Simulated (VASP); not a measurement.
# KMnF3 (Pm-3m) in VASP: a series of runs

Runs on KMnF3. Level: PBEsol. Tasks: single point.

Program: VASP 6.6.1. These are calculated values, not measurements. Logs are shortened: lines on timing, memory, paths and dates and some standing lists are left out, and cuts for length are marked.

### 1 The cell of the first run

Symmetry: Pm-3m, No. 221, cubic system. Conventional cell: a = 4.181 Å, b = 4.181 Å, c = 4.181 Å, α = 90.00°, β = 90.00°, γ = 90.00°. Within 3.9 Å of K (site symmetry m-3m) lie 12 F at 2.96 Å and 8 Mn at 3.62 Å. Mn (site symmetry m-3m) has 6 F at 2.09 Å within 2.8 Å. Within 2.8 Å of F (site symmetry 4/mmm) lie 2 Mn at 2.09 Å.

### 2 Single point, PBEsol, collinear spin, ferromagnetic start

INCAR reads:

```
SYSTEM = KMnF3
ALGO     = Normal         ! electronic algorithm
EDIFF    = 1E-7           ! SCF threshold, eV
ENCUT    = 520            ! plane-wave cutoff, eV
GGA      = PS             ! functional
ISIF     = 2              ! what is computed and relaxed
ISMEAR   = 0              ! smearing method
ISPIN    = 2              ! spin polarisation
LASPH    = .TRUE.         ! aspherical terms in the spheres
LCHARG   = .FALSE.        ! write CHGCAR
LMAXMIX  = 4              ! l up to which the mixer works
LORBIT   = 11             ! projections on sites
LREAL    = .FALSE.        ! projectors in reciprocal space
LWAVE    = .FALSE.        ! write WAVECAR
MAGMOM   = 0 4.56 0 0 0   ! initial moments
NBANDS   = 34             ! bands
NELM     = 150            ! most SCF steps
PREC     = Accurate       ! precision mode
SIGMA    = 0.02           ! smearing width, eV
```

KPOINTS reads:

```
k-points
0
G
  8 8 8
  0 0 0
```

POSCAR reads:

```
KMnF3
1.0
    4.1812108368      0.0000000000      0.0000000000
    0.0000000000      4.1812108368      0.0000000000
    0.0000000000      0.0000000000      4.1812108368
K Mn F
1 1 3
Direct
    0.5000000000      0.5000000000      0.5000000000
    0.0000000000      0.0000000000      0.0000000000
    0.5000000000      0.0000000000      0.0000000000
    0.0000000000      0.5000000000      0.0000000000
    0.0000000000      0.0000000000      0.5000000000
```

Potentials or basis: VASP PAW PBE potentials, release 64 (K_sv, Mn_pv, F).

The run is started by

```bash
$ cat potpaw_PBE.64/K_sv/POTCAR potpaw_PBE.64/Mn_pv/POTCAR potpaw_PBE.64/F/POTCAR > POTCAR
$ mpirun -np 1 vasp_std > vasp.out
```

OUTCAR:

```text
SYSTEM = KMnF3
   EDIFF = 1E-7
   ENCUT = 520
   GGA = PS
   ISIF = 2
   ISMEAR = 0
   ISPIN = 2
   LASPH = .TRUE.
   LORBIT = 11
   LREAL = .FALSE.
   NELM = 150
   PREC = Accurate

 ion  position               nearest neighbor table
   1  0.500  0.500  0.500-
   2  0.000  0.000  0.000-   3 2.09   4 2.09   5 2.09   5 2.09   4 2.09   3 2.09
   3  0.500  0.000  0.000-   2 2.09   2 2.09
   4  0.000  0.500  0.000-   2 2.09   2 2.09
   5  0.000  0.000  0.500-   2 2.09   2 2.09

  LATTYP: Found a simple cubic cell.
 ALAT       =     4.1812108368

  Lattice vectors:

 A1 = (   4.1812108368,   0.0000000000,   0.0000000000)
 A2 = (   0.0000000000,   4.1812108368,   0.0000000000)
 A3 = (   0.0000000000,   0.0000000000,   4.1812108368)

Analysis of symmetry for initial positions (statically):
=====================================================================
 Subroutine PRICEL returns:
 Original cell was already a primitive cell.

 Routine SETGRP: Setting up the symmetry group for a
 simple cubic supercell.

 Subroutine GETGRP returns: Found 48 space group operations
 (whereof 48 operations were pure point group operations)
 out of a pool of 48 trial point group operations.

The static configuration has the point symmetry O_h .

Analysis of symmetry for dynamics (positions and initial velocities):
=====================================================================
 Subroutine PRICEL returns:
 Original cell was already a primitive cell.

 Routine SETGRP: Setting up the symmetry group for a
 simple cubic supercell.

 Subroutine GETGRP returns: Found 48 space group operations
 (whereof 48 operations were pure point group operations)
 out of a pool of 48 trial point group operations.

The dynamic configuration has the point symmetry O_h .

Analysis of structural, dynamic, and magnetic symmetry:
=====================================================================
 Subroutine PRICEL returns:
 Original cell was already a primitive cell.

 Routine SETGRP: Setting up the symmetry group for a
 simple cubic supercell.

 Subroutine GETGRP returns: Found 48 space group operations
 (whereof 48 operations were pure point group operations)
 out of a pool of 48 trial point group operations.

The overall configuration has the point symmetry O_h .

 Subroutine INISYM returns: Found 48 space group operations
 (whereof 48 operations are pure point group operations),
 and found     1 'primitive' translations

----------------------------------------------------------------------------------------

                                     Primitive cell

  volume of cell :      73.0981

  direct lattice vectors                    reciprocal lattice vectors
     4.181210837  0.000000000  0.000000000     0.239165170  0.000000000  0.000000000
     0.000000000  4.181210837  0.000000000     0.000000000  0.239165170  0.000000000
     0.000000000  0.000000000  4.181210837     0.000000000  0.000000000  0.239165170

  length of vectors
     4.181210837  4.181210837  4.181210837     0.239165170  0.239165170  0.239165170

  position of ions in fractional coordinates (direct lattice)
     0.500000000  0.500000000  0.500000000
     0.000000000  0.000000000  0.000000000
     0.500000000  0.000000000  0.000000000
     0.000000000  0.500000000  0.000000000
     0.000000000  0.000000000  0.500000000

  ion indices of the primitive-cell ions
   primitive index   ion index
                 1           1
                 2           2
                 3           3
                 4           4
                 5           5

----------------------------------------------------------------------------------------

 KPOINTS: k-points

Automatic generation of k-mesh.
 Grid dimensions read from file:
 generate k-points for:    8    8    8

 Generating k-lattice:

  Cartesian coordinates                     Fractional coordinates (reciprocal lattice)
     0.029895646  0.000000000  0.000000000     0.125000000  0.000000000  0.000000000
     0.000000000  0.029895646  0.000000000     0.000000000  0.125000000  0.000000000
     0.000000000  0.000000000  0.029895646     0.000000000  0.000000000  0.125000000

  Length of vectors
     0.029895646  0.029895646  0.029895646

  Shift w.r.t. Gamma in fractional coordinates (k-lattice)
     0.000000000  0.000000000  0.000000000

 Subroutine IBZKPT returns following result:
 ===========================================

 Found     35 irreducible k-points:

 Following reciprocal coordinates:
            Coordinates               Weight
  0.000000  0.000000  0.000000      1.000000
  0.125000  0.000000  0.000000      6.000000
  0.250000  0.000000  0.000000      6.000000
  0.375000  0.000000  0.000000      6.000000
  0.500000  0.000000  0.000000      3.000000
  0.125000  0.125000  0.000000     12.000000
[... 16 lines left out ...]
  0.375000  0.375000  0.125000     24.000000
  0.500000  0.375000  0.125000     24.000000
 [... further k-points ...]
   k-points           NKPTS =     35   k-points in BZ     NKDIM =     35   number of bands    NBANDS=     34
   number of dos      NEDOS =    301   number of ions     NIONS =      5
   total plane-waves  NPLWV =  32768
   dimension x,y,z NGX =    32 NGY =   32 NGZ =   32
   dimension x,y,z NGXF=    64 NGYF=   64 NGZF=   64
   ions per type =               1   1   3
   NGX,Y,Z   is equivalent  to a cutoff of  12.72, 12.72, 12.72 a.u.
   NGXF,Y,Z  is equivalent  to a cutoff of  25.45, 25.45, 25.45 a.u.
 SYSTEM =  KMnF3
   PREC   = accura    normal or accurate (medium, high low for compatibility)
   ISTART =      0    job   : 0-new  1-cont  2-samecut
   ICHARG =      2    charge: 1-file 2-atom 10-const
   ISPIN  =      2    spin polarized calculation?
   LNONCOLLINEAR =      F non collinear calculations
   LSORBIT =      F    spin-orbit coupling
   LASPH  =      T    aspherical Exc in radial PAW
   ENCUT  =  520.0 eV  38.22 Ry    6.18 a.u.   7.77  7.77  7.77*2*pi/ulx,y,z
   NELM   =    150;   NELMIN=  2; NELMDL= -5     # of ELM steps
   EDIFF  = 0.1E-06   stopping-criterion for ELM
   LREAL  =      F    real-space projection
   EDIFFG = 0.1E-05   stopping-criterion for IOM
   NSW    =      0    number of steps for IOM
   IBRION =     -1    ionic relax: 0-MD 1-quasi-New 2-CG
   NFREE  =      0    steps in history (QN), initial steepest desc. (CG)
   ISIF   =      2    stress and relaxation
   ISYM   =      2    0-nonsym 1-usesym 2-fastsym
   POTIM  = 0.5000    time-step for ionic-motion
   TEBEG  =    0.0;   TEEND  =   0.0 temperature during run
   PSTRESS=    0.0 pullay stress
   NELECT =      43.0000    total number of electrons
   NUPDOWN=      -1.0000    fix difference up-down
   EMIN   =  10.00;   EMAX   =-10.00  energy-range for DOS
   EFERMI =   0.00;   METHOD = LEGACY
   ISMEAR =     0;   SIGMA  =   0.02  broadening in eV -4-tet -1-fermi 0-gaus
   EFERMI_NEDOS =   21; number of points for ismear=-14 and -15
   IALGO  =     38    algorithm
   IMIX   =      4    mixing-type and parameters
     AMIX     =   0.40;   BMIX     =  1.00
     AMIX_MAG =   1.60;   BMIX_MAG =  1.00
  volume/ion in A,a.u.               =      14.62        98.66
  Fermi-wavevector in a.u.,A,eV,Ry     =   1.371710  2.592156 25.600557  1.881588
  Thomas-Fermi vector in A             =   2.497382
   LORBIT       =     11    0 simple, 1 ext, 2 COOP (PROOUT), +10 PAW based schemes
   GGA     = PS    functional components
   LHFCALC =     F    Hartree Fock is set to
   AEXX    =    0.0000 exact exchange contribution
   IVDW    =     0    specifies the selected vdW correction
   LEPSILON=     F    determine dielectric tensor
   LRPA    =     F    only Hartree local field effects (RPA)
 spin polarized calculation
 Gauss-broadening in eV      SIGMA  =   0.02
  energy-cutoff  :      520.00
  volume of cell :       73.10
 maximum number of plane-waves:      1996
 NGX is ok and might be reduce to    32
   NGX = 15   NGY = 15   NGZ = 15

 number of electron      42.9999949 magnetization       4.9999983

 Free energy of the ion-electron system (eV)
  ---------------------------------------------------
  ext. energy  EPLUGINS =         0.00000000
  ---------------------------------------------------
  free energy    TOTEN  =       -29.23925793 eV

  energy without entropy =      -29.23925793  energy(sigma->0) =      -29.23925793

 E-fermi :   3.2180     XC(G=0):  -9.6949

 val. band max:        3.1262876752   @ k =   0.5000   0.5000   0.5000
 cond. band min:       4.2020141309   @ k =   0.0000   0.0000   0.0000
 fundamental gap:      1.0757264557
 Fermi energy:         3.2179686467

 spin component 1

 k-point     1 :       0.0000    0.0000    0.0000
  band No.  band energies     occupation
      1     -47.0892      1.00000
      2     -47.0892      1.00000
      3     -47.0892      1.00000
      4     -27.4667      1.00000
      5     -21.5327      1.00000
      6     -21.0889      1.00000
[... 25 lines left out ...]
     32      13.2932      0.00000
     33      13.2932      0.00000

 k-point     2 :       0.1250    0.0000    0.0000
  band No.  band energies     occupation
      1     -47.0896      1.00000
      2     -47.0892      1.00000
      3     -47.0892      1.00000
      4     -27.4648      1.00000
      5     -21.5165      1.00000
      6     -21.0959      1.00000
[... 25 lines left out ...]
     32      13.3214      0.00000
     33      13.4308      0.00000
[... 754 lines left out ...]
     32      12.0752      0.00000
     33      12.6740      0.00000

 k-point    24 :       0.5000    0.3750    0.1250
  band No.  band energies     occupation
      1     -47.0919      1.00000
      2     -47.0915      1.00000
      3     -47.0895      1.00000
      4     -27.4440      1.00000
      5     -21.2631      1.00000
      6     -21.1483      1.00000
[... 25 lines left out ...]
     32      12.1220      0.00000
     33      12.1225      0.00000

 [... further k-points ...]

 spin component 2

 k-point     1 :       0.0000    0.0000    0.0000
  band No.  band energies     occupation
      1     -42.2110      1.00000
      2     -42.2110      1.00000
      3     -42.2110      1.00000
      4     -27.4661      1.00000
      5     -21.3631      1.00000
      6     -20.9296      1.00000
[... 25 lines left out ...]
     32      13.8572      0.00000
     33      13.8572      0.00000

 k-point     2 :       0.1250    0.0000    0.0000
  band No.  band energies     occupation
      1     -42.2118      1.00000
      2     -42.2110      1.00000
      3     -42.2110      1.00000
      4     -27.4642      1.00000
      5     -21.3473      1.00000
      6     -20.9365      1.00000
[... 25 lines left out ...]
     32      13.9776      0.00000
     33      13.9928      0.00000
[... 754 lines left out ...]
     32      12.3067      0.00000
     33      13.5290      0.00000

 k-point    24 :       0.5000    0.3750    0.1250
  band No.  band energies     occupation
      1     -42.2161      1.00000
      2     -42.2153      1.00000
      3     -42.2116      1.00000
      4     -27.4437      1.00000
      5     -21.0998      1.00000
      6     -20.9886      1.00000
[... 25 lines left out ...]
     32      12.3777      0.00000
     33      13.2428      0.00000

 [... further k-points ...]

 [bands above 33 left out]

------------------------ aborting loop because EDIFF is reached ----------------------------------------

  FORCE on cell =-STRESS in cart. coord.  units (eV):
  Direction    XX          YY          ZZ          XY          YZ          ZX
  --------------------------------------------------------------------------------------
  -------------------------------------------------------------------------------------
  Total        0.0071255      0.0071255      0.0071255      0.0000000      0.0000000     -0.0000000
  in kB        0.1561774      0.1561774      0.1561774      0.0000000      0.0000000     -0.0000000
  external PRESSURE =       0.1561774 kB  Pullay stress =       0.0000000 kB

 VOLUME and BASIS-vectors are now :
 -----------------------------------------------------------------------------
  energy-cutoff  :      520.00
  volume of cell :       73.10
      direct lattice vectors                 reciprocal lattice vectors
     4.181210837  0.000000000  0.000000000     0.239165170  0.000000000  0.000000000
     0.000000000  4.181210837  0.000000000     0.000000000  0.239165170  0.000000000
     0.000000000  0.000000000  4.181210837     0.000000000  0.000000000  0.239165170

 POSITION                                       TOTAL-FORCE (eV/Angst)
 -----------------------------------------------------------------------------------
      2.09061      2.09061      2.09061         0.000000      0.000000      0.000000
      0.00000      0.00000      0.00000         0.000000      0.000000      0.000000
      2.09061      0.00000      0.00000         0.000000      0.000000      0.000000
      0.00000      2.09061      0.00000         0.000000      0.000000      0.000000
      0.00000      0.00000      2.09061         0.000000      0.000000      0.000000
 -----------------------------------------------------------------------------------
    total drift:                                0.000000      0.000000     -0.000000

  FREE ENERGIE OF THE ION-ELECTRON SYSTEM (eV)
  ---------------------------------------------------
  free  energy   TOTEN  =       -29.2392579301 eV

  energy  without entropy=      -29.2392579301  energy(sigma->0) =      -29.23925793

 total charge

# of ion       s       p       d       tot
------------------------------------------
    1        1.951   5.569   0.019   7.539
    2        0.181   6.171   4.975  11.327
    3        1.731   4.350   0.000   6.081
    4        1.731   4.350   0.000   6.081
    5        1.731   4.350   0.000   6.081
--------------------------------------------------
tot          7.326  24.789   4.994  37.109

 magnetization (x)

# of ion       s       p       d       tot
------------------------------------------
    1       -0.000   0.000   0.000   0.000
    2        0.027   0.026   4.509   4.561
    3        0.007   0.061   0.000   0.068
    4        0.007   0.061   0.000   0.068
    5        0.007   0.061   0.000   0.068
--------------------------------------------------
tot          0.047   0.209   4.509   4.765
```

It took 2.5 min on 1 thread of Oxide Virtual Turin-like, shared host; peak memory 0.25 GiB.

Results:

| Item | Value |
| --- | --- |
| Free energy | -29.2393 eV |
| Pressure | 0.0 GPa |
| Band gap on the k mesh | 1.08 eV (least direct gap 1.94 eV) |
| Net moment | 5.00 μB per cell |
| Site moments | K +0.00; Mn +4.56; F +0.07 μB |
| Valence electrons inside the program's atomic spheres | K 7.54; Mn 11.33; F 6.08 |

Caveat: the PAW data sets were made with another functional, which shifts forces and pressure a little; a cell with one magnetic atom can't hold antiferromagnetic order, which such compounds often take. A k mesh can miss the band edges.

### 3 Single point, PBEsol, collinear spin, ferromagnetic start (15.06 Å³/atom)

This run uses another cell than the first one, of 15.06 Å³/atom.

INCAR reads:

```
SYSTEM = KMnF3
PREC     = Accurate       ! precision mode
ENCUT    = 520            ! plane-wave cutoff, eV
EDIFF    = 1E-7           ! SCF threshold, eV
ISMEAR   = 0              ! smearing method
SIGMA    = 0.02           ! smearing width, eV
LREAL    = .False.        ! projectors in reciprocal space
LASPH    = .True.         ! aspherical terms in the spheres
NELM     = 150            ! most SCF steps
ALGO     = Normal         ! electronic algorithm
ISIF     = 2              ! what is computed and relaxed
LWAVE    = .False.        ! write WAVECAR
LCHARG   = .True.         ! write CHGCAR
ISPIN    = 2              ! spin polarisation
MAGMOM   = 0 4.56 0 0 0   ! initial moments
LORBIT   = 11             ! projections on sites
LMAXMIX  = 4              ! l up to which the mixer works
GGA      = PS             ! functional
LELF     = .True.         ! ELF
LVHAR    = .True.       
NBANDS   = 34             ! bands
```

KPOINTS reads:

```
regular mesh
0
Gamma
  8 8 8
  0 0 0
```

POSCAR: that of step 2 with these lines changed.

```diff
@@ -2,5 +2,5 @@
 1.0
-    4.1812108368      0.0000000000      0.0000000000
-    0.0000000000      4.1812108368      0.0000000000
-    0.0000000000      0.0000000000      4.1812108368
+    4.2226116564      0.0000000000      0.0000000000
+    0.0000000000      4.2226116564      0.0000000000
+    0.0000000000      0.0000000000      4.2226116564
 K Mn F
```

Potentials or basis: VASP PAW PBE potentials, release 64 (K_sv, Mn_pv, F).

The run is started by

```bash
$ cat potpaw_PBE.64/K_sv/POTCAR potpaw_PBE.64/Mn_pv/POTCAR potpaw_PBE.64/F/POTCAR > POTCAR
$ mpirun -np 1 vasp_std > vasp.out
```

Wall time 2.1 min (1 thread of Oxide Virtual Turin-like, shared host); peak memory 0.25 GiB.

Results (log left out):

| Quantity | Value |
| --- | --- |
| Free energy | -29.2301 eV |
| Pressure | -1.9 GPa |
| Band gap on the k mesh | 1.14 eV (least direct gap 2.04 eV) |
| Net moment | 5.00 μB per cell |
| Site moments | K +0.00; Mn +4.57; F +0.07 μB |
| Valence electrons inside the program's atomic spheres | K 7.54; Mn 11.29; F 6.08 |

Levels at points of the mesh, in eV from the valence-band top:
Spin up:
```
           k point  band 21  band 22  band 23  band 24  band 25  band 26  band 27  band 28
(0.00, 0.00, 0.00)    -2.70    -2.70    -2.07    -2.07     1.14     5.19     5.19     7.39
(0.50, 0.00, 0.00)    -2.12    -2.12    -2.07    -1.10     4.10     4.31     6.01     7.29
(0.50, 0.50, 0.00)    -2.12    -1.83    -1.68     0.00     5.12     6.20     6.32     6.32
(0.50, 0.50, 0.50)    -1.82    -1.82     0.00     0.00     5.00     5.00     5.00     7.79
```
Spin down:
| k point | band 17 | band 18 | band 19 | band 20 | band 21 | band 22 |
| --- | --- | --- | --- | --- | --- | --- |
| (0.00, 0.00, 0.00) | -4.91 | -4.91 | -4.91 | 1.55 | 1.55 | 1.55 |
| (0.50, 0.00, 0.00) | -5.24 | -5.03 | -5.03 | 1.61 | 2.05 | 2.05 |
| (0.50, 0.50, 0.00) | -5.33 | -5.33 | -4.59 | 2.04 | 2.04 | 2.38 |
| (0.50, 0.50, 0.50) | -4.58 | -4.58 | -4.58 | 2.40 | 2.40 | 2.40 |

Caveat: the PAW data sets were made with another functional, which shifts forces and pressure a little; a cell with one magnetic atom can't hold antiferromagnetic order, which such compounds often take.

[end of part 1 of 2]
